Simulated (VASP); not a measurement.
# Ti3Cl in VASP: notebook

The runs below take Ti3Cl through single point, with PBE.

Everything below comes from runs of VASP 6.6.1. Logs are shortened: lines on timing, memory, paths and dates and some standing lists are left out, and cuts for length are marked.

**1. The cell of the first run**

The cell holds a slab with vacuum, 4 atoms: a = 2.908 Å, b = 2.908 Å, c = 19.306 Å, α = 90.00°, β = 90.00°, γ = 90.00°.

**2. Single point, PBE**

The input, INCAR:

```
SYSTEM = Ti3Cl
  PREC = Accurate
  ENCUT = 400
  EDIFF = 1E-6
  ISMEAR = 0
  SIGMA = 0.1
  LREAL = .FALSE.
  LASPH = .TRUE.
  NELM = 120
  ALGO = Normal
  ISIF = 2
  LWAVE = .FALSE.
  LCHARG = .TRUE.
  LDIPOL = .TRUE.
  IDIPOL = 3
  DIPOL = 0.5 0.5 0.358
  GGA = PE
  LELF = .TRUE.
  LVHAR = .TRUE.
  LVACPOTAV = .TRUE.
  NBANDS = 30
  GGA_COMPAT = .FALSE.
  NELMDL = -8
```

The input, KPOINTS:

```
regular mesh
0
G
  9 9 1
  0 0 0
```

The input, POSCAR:

```
Ti3Cl
1.0
    2.9075446952      0.0000000000      0.0000000000
    0.0000000000      2.9075446952      0.0000000000
    0.0000000000      0.0000000000     19.3059824261
Ti Cl
3 1
Direct
    0.5000000000      0.5000000000      0.2071896634
    0.0000000000      0.0000000000      0.3057583540
    0.5000000000      0.5000000000      0.4043297178
    0.5000000000      0.6666666667      0.5148734409
```

Potentials or basis: VASP PAW PBE potentials, release 64 (Ti_sv, Cl).

Command:

```console
$ cat potpaw_PBE.64/Ti_sv/POTCAR potpaw_PBE.64/Cl/POTCAR > POTCAR
$ mpirun -np 1 vasp_std > vasp.out
```

OUTCAR:

```text
SYSTEM = Ti3Cl
   PREC = Accurate
   ENCUT = 400
   EDIFF = 1E-6
   ISMEAR = 0
   LREAL = .FALSE.
   LASPH = .TRUE.
   NELM = 120
   ISIF = 2
   GGA = PE
   NELMDL = -8

 ion  position               nearest neighbor table
   1  0.500  0.500  0.207-   2 2.80   2 2.80   2 2.80   2 2.80
   2  0.000  0.000  0.306-   1 2.80   1 2.80   1 2.80   1 2.80   3 2.80   3 2.80   3 2.80   3 2.80

   3  0.500  0.500  0.404-   4 2.19   2 2.80   2 2.80   2 2.80   2 2.80
   4  0.500  0.667  0.515-   3 2.19

  LATTYP: Found a simple tetragonal cell.
 ALAT       =     2.9075446952
 C/A-ratio  =     6.6399606713

  Lattice vectors:

 A1 = (   2.9075446952,   0.0000000000,   0.0000000000)
 A2 = (   0.0000000000,   2.9075446952,   0.0000000000)
 A3 = (   0.0000000000,   0.0000000000,  19.3059824261)

Analysis of symmetry for initial positions (statically):
=====================================================================
 Subroutine PRICEL returns:
 Original cell was already a primitive cell.

 Routine SETGRP: Setting up the symmetry group for a
 simple tetragonal supercell.

 Subroutine GETGRP returns: Found  2 space group operations
 (whereof  2 operations were pure point group operations)
 out of a pool of 16 trial point group operations.

The static configuration has the point symmetry C_1h.

Analysis of symmetry for dynamics (positions and initial velocities):
=====================================================================
 Subroutine PRICEL returns:
 Original cell was already a primitive cell.

 Routine SETGRP: Setting up the symmetry group for a
 simple tetragonal supercell.

 Subroutine GETGRP returns: Found  2 space group operations
 (whereof  2 operations were pure point group operations)
 out of a pool of 16 trial point group operations.

The dynamic configuration has the point symmetry C_1h.

 Subroutine INISYM returns: Found  2 space group operations
 (whereof  2 operations are pure point group operations),
 and found     1 'primitive' translations

----------------------------------------------------------------------------------------

                                     Primitive cell

  volume of cell :     163.2092

  direct lattice vectors                    reciprocal lattice vectors
     2.907544695  0.000000000  0.000000000     0.343932804  0.000000000  0.000000000
     0.000000000  2.907544695  0.000000000     0.000000000  0.343932804  0.000000000
     0.000000000  0.000000000 19.305982426     0.000000000  0.000000000  0.051797416

  length of vectors
[... 90 lines left out ...]
   NFREE  =      0    steps in history (QN), initial steepest desc. (CG)
   ISIF   =      2    stress and relaxation
   ISYM   =      2    0-nonsym 1-usesym 2-fastsym
   POTIM  = 0.5000    time-step for ionic-motion
   TEBEG  =    0.0;   TEEND  =   0.0 temperature during run
   PSTRESS=    0.0 pullay stress
   NELECT =      43.0000    total number of electrons
   NUPDOWN=      -1.0000    fix difference up-down
   EMIN   =  10.00;   EMAX   =-10.00  energy-range for DOS
   EFERMI =   0.00;   METHOD = LEGACY
   ISMEAR =     0;   SIGMA  =   0.10  broadening in eV -4-tet -1-fermi 0-gaus
   EFERMI_NEDOS =   21; number of points for ismear=-14 and -15
   IALGO  =     38    algorithm
   IMIX   =      4    mixing-type and parameters
     AMIX     =   0.40;   BMIX     =  1.00
     AMIX_MAG =   1.60;   BMIX_MAG =  1.00
  volume/ion in A,a.u.               =      40.80       275.35
  Fermi-wavevector in a.u.,A,eV,Ry     =   1.049501  1.983269 14.986161  1.101452
  Thomas-Fermi vector in A             =   2.184466
   LORBIT       =      0    0 simple, 1 ext, 2 COOP (PROOUT), +10 PAW based schemes
   GGA     = PE    functional components
   LHFCALC =     F    Hartree Fock is set to
   AEXX    =    0.0000 exact exchange contribution
   IVDW    =     0    specifies the selected vdW correction
   LEPSILON=     F    determine dielectric tensor
   LRPA    =     F    only Hartree local field effects (RPA)
 non-spin polarized calculation
 Gauss-broadening in eV      SIGMA  =   0.10
  energy-cutoff  :      400.00
  volume of cell :      163.21
 maximum number of plane-waves:      2987
   NGX =  9   NGY =  9   NGZ = 63

 dipolmoment           0.000000      0.000000     -0.222291 electrons x Angstroem

 number of electron      43.0000022 magnetization

 dipolmoment           0.000000      0.000000      0.094839 electrons x Angstroem

 Free energy of the ion-electron system (eV)
  ---------------------------------------------------
  ext. energy  EPLUGINS =         0.00000000
  ---------------------------------------------------
  free energy    TOTEN  =       -25.32672909 eV

  energy without entropy =      -25.29115824  energy(sigma->0) =      -25.30894367

 E-fermi :   0.4799     XC(G=0):  -5.5739

 val. band max:        0.4719949708   @ k =   0.0000   0.0000   0.0000
 cond. band min:       0.4834955329   @ k =   0.3333   0.0000   0.0000
 fundamental gap:      0.0115005621
 Fermi energy:         0.4798924505

 k-point     1 :       0.0000    0.0000    0.0000
  band No.  band energies     occupation
      1     -56.3114      2.00000
      2     -56.2580      2.00000
      3     -55.8124      2.00000
      4     -32.7523      2.00000
      5     -32.6359      2.00000
      6     -32.3714      2.00000
[... 781 lines left out ...]
     29       3.6147      0.00000
     30       4.0155      0.00000

 [... further k-points ...]

------------------------ aborting loop because EDIFF is reached ----------------------------------------

  FORCE on cell =-STRESS in cart. coord.  units (eV):
  Direction    XX          YY          ZZ          XY          YZ          ZX
  --------------------------------------------------------------------------------------
  -------------------------------------------------------------------------------------
  Total        2.9553955      2.7936758      0.9386211      0.0000000      0.7037839      0.0000000
  in kB       29.0122545     27.4246999      9.2141698      0.0000000      6.9088412      0.0000000
  external PRESSURE =      21.8837081 kB  Pullay stress =       0.0000000 kB

 VOLUME and BASIS-vectors are now :
 -----------------------------------------------------------------------------
  energy-cutoff  :      400.00
  volume of cell :      163.21
      direct lattice vectors                 reciprocal lattice vectors
     2.907544695  0.000000000  0.000000000     0.343932804  0.000000000  0.000000000
     0.000000000  2.907544695  0.000000000     0.000000000  0.343932804  0.000000000
     0.000000000  0.000000000 19.305982426     0.000000000  0.000000000  0.051797416

 POSITION                                       TOTAL-FORCE (eV/Angst)
 -----------------------------------------------------------------------------------
      1.45377      1.45377      4.00000         0.000000      0.019090     -0.037112
      0.00000      0.00000      5.90297         0.000000     -0.126631     -0.573041
      1.45377      1.45377      7.80598         0.000000     -0.144364      0.602197
      1.45377      1.93836      9.94014         0.000000      0.251904      0.007957
 -----------------------------------------------------------------------------------
    total drift:                                0.000000      0.000050      0.000528

  FREE ENERGIE OF THE ION-ELECTRON SYSTEM (eV)
  ---------------------------------------------------
  free  energy   TOTEN  =       -25.3267290937 eV

  energy  without entropy=      -25.2911582397  energy(sigma->0) =      -25.30894367

 vacuum level on the upper side and lower side of the slab         6.230         4.199
```

It took 5.3 min on 1 thread of Intel Xeon 8481C, shared host; peak memory 0.24 GiB.

What came out:

```yaml
Free_energy: -25.3267 eV
Largest_force: 0.619 eV/Å
Band_gap_on_the_k_mesh: zero (an odd number of electrons rules out a gap without spin polarisation)
```

Forces in eV/Å, atoms in the order of the input:
```
Ti   0.000  0.019 -0.037
Ti   0.000 -0.127 -0.573
Ti   0.000 -0.144  0.602
Cl   0.000  0.252  0.008
```

**3. Single point, PBE**

The input, INCAR:

```
SYSTEM = Ti3Cl
ALGO = Normal
DIPOL = 0.5 0.5 0.356
EDIFF = 1E-6
ENCUT = 400
GGA = PE
GGA_COMPAT = .False.
IDIPOL = 3
ISIF = 2
ISMEAR = 0
LASPH = .True.
LCHARG = .False.
LDIPOL = .True.
LREAL = .False.
LWAVE = .False.
NBANDS = 30
NELM = 120
NELMDL = -8
PREC = Accurate
SIGMA = 0.1
```

The input, KPOINTS:

```
k-points
0
Gamma
  9 9 1
  0 0 0
```

Changes to POSCAR since step 2:

```diff
@@ -11,2 +11,2 @@
     0.5000000000      0.5000000000      0.4043297178
-    0.5000000000      0.6666666667      0.5148734409
+    0.5000000000      0.8333333333      0.5078251305
```

Potentials or basis: VASP PAW PBE potentials, release 64 (Ti_sv, Cl).

Command:

```console
$ cat potpaw_PBE.64/Ti_sv/POTCAR potpaw_PBE.64/Cl/POTCAR > POTCAR
$ mpirun -np 1 vasp_std > vasp.out
```

It took 2.6 min on 1 thread of Intel Xeon 8481C, shared host; peak memory 0.25 GiB.

Results (log left out):

```yaml
Free_energy: -25.5528 eV
Largest_force: 0.975 eV/Å
Band_gap_on_the_k_mesh: zero (an odd number of electrons rules out a gap without spin polarisation)
```

Forces on the atoms (eV/Å):
```
Ti   0.000  0.025 -0.006
Ti   0.000 -0.052 -0.687
Ti   0.000 -0.701  0.677
Cl   0.000  0.729  0.016
```

Levels at points of the mesh, in eV from the Fermi level:
```
           k point  band 17  band 18  band 19  band 20  band 21  band 22  band 23  band 24  band 25  band 26
(0.00, 0.00, 0.00)    -2.62    -1.75    -1.36    -1.23    -0.43     0.00     0.80     1.10     1.19     1.83
```

**4. Single point, PBE**

The input, INCAR:

```
ALGO = Normal ; DIPOL = 0.5 0.5 0.354
EDIFF = 1E-6 ; ENCUT = 400
GGA = PE ; GGA_COMPAT = F
IDIPOL = 3 ; ISIF = 2
ISMEAR = 0 ; LASPH = T
LCHARG = F ; LDIPOL = T
LREAL = F ; LWAVE = F
NBANDS = 30 ; NELM = 120
NELMDL = -8 ; PREC = Accurate
SIGMA = 0.1
```

The input, KPOINTS:

```
k-points
0
Gamma
  9 9 1
```

Changes to POSCAR since step 3:

```diff
@@ -11,2 +11,2 @@
     0.5000000000      0.5000000000      0.4043297178
-    0.5000000000      0.8333333333      0.5078251305
+    0.6666666667      1.0000000000      0.4988751390
```

Potentials or basis: VASP PAW PBE potentials, release 64 (Ti_sv, Cl).

Command:

```console
$ cat potpaw_PBE.64/Ti_sv/POTCAR potpaw_PBE.64/Cl/POTCAR > POTCAR
$ mpirun -np 1 vasp_std > vasp.out
```

OUTCAR:

```text
EDIFF = 1E-6
   ENCUT = 400
   GGA = PE
   ISIF = 2
   ISMEAR = 0
   LASPH = T
   LREAL = F
   NELM = 120
   NELMDL = -8
   PREC = Accurate

 ion  position               nearest neighbor table
   1  0.500  0.500  0.207-   2 2.80   2 2.80   2 2.80   2 2.80
   2  0.000  0.000  0.306-   1 2.80   1 2.80   1 2.80   1 2.80   3 2.80   3 2.80   3 2.80   3 2.80

   3  0.500  0.500  0.404-   4 2.38   4 2.38   2 2.80   2 2.80   2 2.80   2 2.80
   4  0.667  0.000  0.499-   3 2.38   3 2.38

  LATTYP: Found a simple tetragonal cell.
 ALAT       =     2.9075446952
[... 997 lines left out ...]
  -------------------------------------------------------------------------------------
  Total        2.5998375      3.1126069      1.0775545      0.0000000      0.0000000     -0.2131426
  in kB       25.5218453     30.5555529     10.5780381      0.0000000      0.0000000     -2.0923587
  external PRESSURE =      22.2184788 kB  Pullay stress =       0.0000000 kB

 VOLUME and BASIS-vectors are now :
 -----------------------------------------------------------------------------
  energy-cutoff  :      400.00
  volume of cell :      163.21
      direct lattice vectors                 reciprocal lattice vectors
     2.907544695  0.000000000  0.000000000     0.343932804  0.000000000  0.000000000
     0.000000000  2.907544695  0.000000000     0.000000000  0.343932804  0.000000000
     0.000000000  0.000000000 19.305982426     0.000000000  0.000000000  0.051797416

 POSITION                                       TOTAL-FORCE (eV/Angst)
 -----------------------------------------------------------------------------------
      1.45377      1.45377      4.00000         0.005769      0.000000      0.061293
      0.00000      0.00000      5.90297        -0.020408      0.000000     -0.829060
      1.45377      1.45377      7.80598         0.139080      0.000000      0.744788
      1.93836      0.00000      9.63127        -0.124442      0.000000      0.022978
 -----------------------------------------------------------------------------------
    total drift:                               -0.000054      0.000000      0.000348

  FREE ENERGIE OF THE ION-ELECTRON SYSTEM (eV)
  ---------------------------------------------------
  free  energy   TOTEN  =       -25.8004122157 eV

  energy  without entropy=      -25.7645885605  energy(sigma->0) =      -25.78250039

 vacuum level on the upper side and lower side of the slab         5.677         4.260
```

OSZICAR:

```text
N       E                     dE             d eps       ncg     rms          rms(c)
DAV:   1     0.466447464026E+03    0.46645E+03   -0.20330E+04  1708   0.120E+03
DAV:   2     0.382485970342E+02   -0.42820E+03   -0.41557E+03  1640   0.407E+02
DAV:   3    -0.222256165413E+02   -0.60474E+02   -0.58994E+02  2688   0.133E+02
[... 22 lines left out ...]
DAV:  26    -0.258003873135E+02   -0.42611E-04   -0.38485E-06  1382   0.767E-03    0.717E-03
DAV:  27    -0.258004003856E+02   -0.13072E-04   -0.91092E-07  1266   0.473E-03    0.506E-03
DAV:  28    -0.258004080629E+02   -0.76774E-05   -0.95329E-07  1204   0.470E-03    0.269E-03
DAV:  29    -0.258004115133E+02   -0.34504E-05   -0.66631E-07  1170   0.552E-03    0.900E-04
DAV:  30    -0.258004122157E+02   -0.70231E-06   -0.17322E-07  1022   0.237E-03
   1 F= -.25800412E+02 E0= -.25782500E+02  d E =-.358237E-01
```

It took 2.7 min on 1 thread of Intel Xeon 8481C, shared host; peak memory 0.25 GiB.

Results:

- Free energy: -25.8004 eV
- Largest force: 0.829 eV/Å
- Band gap on the k mesh: zero (an odd number of electrons rules out a gap without spin polarisation)

Forces on the atoms (eV/Å):
```
Ti   0.006  0.000  0.061
Ti  -0.020  0.000 -0.829
Ti   0.139  0.000  0.745
Cl  -0.124  0.000  0.023
```

Levels at points of the mesh, in eV from the Fermi level:
| k point | band 19 | band 20 | band 21 | band 22 | band 23 | band 24 |
| --- | --- | --- | --- | --- | --- | --- |
| (0.00, 0.00, 0.00) | -1.61 | -1.40 | -0.52 | -0.01 | 0.74 | 1.09 |

**5. Single point, PBE**

The input, INCAR:

```
SYSTEM = Ti3Cl
PREC = Accurate
ENCUT = 400
EDIFF = 1E-6
ISMEAR = 0
SIGMA = 0.1
LREAL = .False.
LASPH = .True.
NELM = 120
ALGO = Normal
ISIF = 2
LWAVE = .False.
LCHARG = .True.
LDIPOL = .True.
IDIPOL = 3
DIPOL = 0.5 0.5 0.352
GGA = PE
LELF = .True.
LVHAR = .True.
LVACPOTAV = .True.
NBANDS = 30
GGA_COMPAT = .False.
NELMDL = -8
```

The input, KPOINTS:

```
regular mesh
0
Gamma
  9 9 1
  0 0 0
```

Changes to POSCAR since step 4:

```diff
@@ -11,2 +11,2 @@
     0.5000000000      0.5000000000      0.4043297178
-    0.6666666667      1.0000000000      0.4988751390
+    0.8333333333      1.0000000000      0.4924084022
```

Command:

```console
$ cat potpaw_PBE.64/Ti_sv/POTCAR potpaw_PBE.64/Cl/POTCAR > POTCAR
$ mpirun -np 1 vasp_std > vasp.out
```

Wall time 2.4 min (1 thread of Intel Xeon 8481C, shared host); peak memory 0.25 GiB.

The run converged. Its results:

- Free energy: -25.8125 eV
- Largest force: 1.023 eV/Å
- Band gap on the k mesh: zero (an odd number of electrons rules out a gap without spin polarisation)

Forces in eV/Å, atoms in the order of the input:
```
Ti   0.035  0.000  0.127
Ti  -0.032  0.000 -1.022
Ti  -0.317  0.000  0.889
Cl   0.314  0.000  0.007
```

Levels at points of the mesh, in eV from the Fermi level:
| k point | band 17 | band 18 | band 19 | band 20 | band 21 | band 22 | band 23 | band 24 | band 25 | band 26 |
| --- | --- | --- | --- | --- | --- | --- | --- | --- | --- | --- |
| (0.00, 0.00, 0.00) | -2.97 | -2.88 | -1.64 | -1.40 | -0.66 | -0.01 | 0.67 | 0.99 | 1.12 | 1.71 |

**6. Summary**

| cell | gap on the mesh (eV) | largest force (eV/Å) |
| --- | --- | --- |
| as given, atomic positions A | none | 0.62 |
| as given, atomic positions B | none | 0.97 |
| as given, atomic positions C | none | 0.83 |
| as given, atomic positions D | none | 1.02 |

Alike in all rows: task single point; level PBE; potentials or basis VASP PAW PBE potentials, release 64 (Ti_sv, Cl); no spin polarisation; k mesh 9 × 9 × 1; cutoff (eV) 400; smearing gaussian 0.1 eV.

Absolute energies hang on the potentials; compare differences alone.

The gap in the log of VASP goes by the Fermi energy; the results here count the filled bands.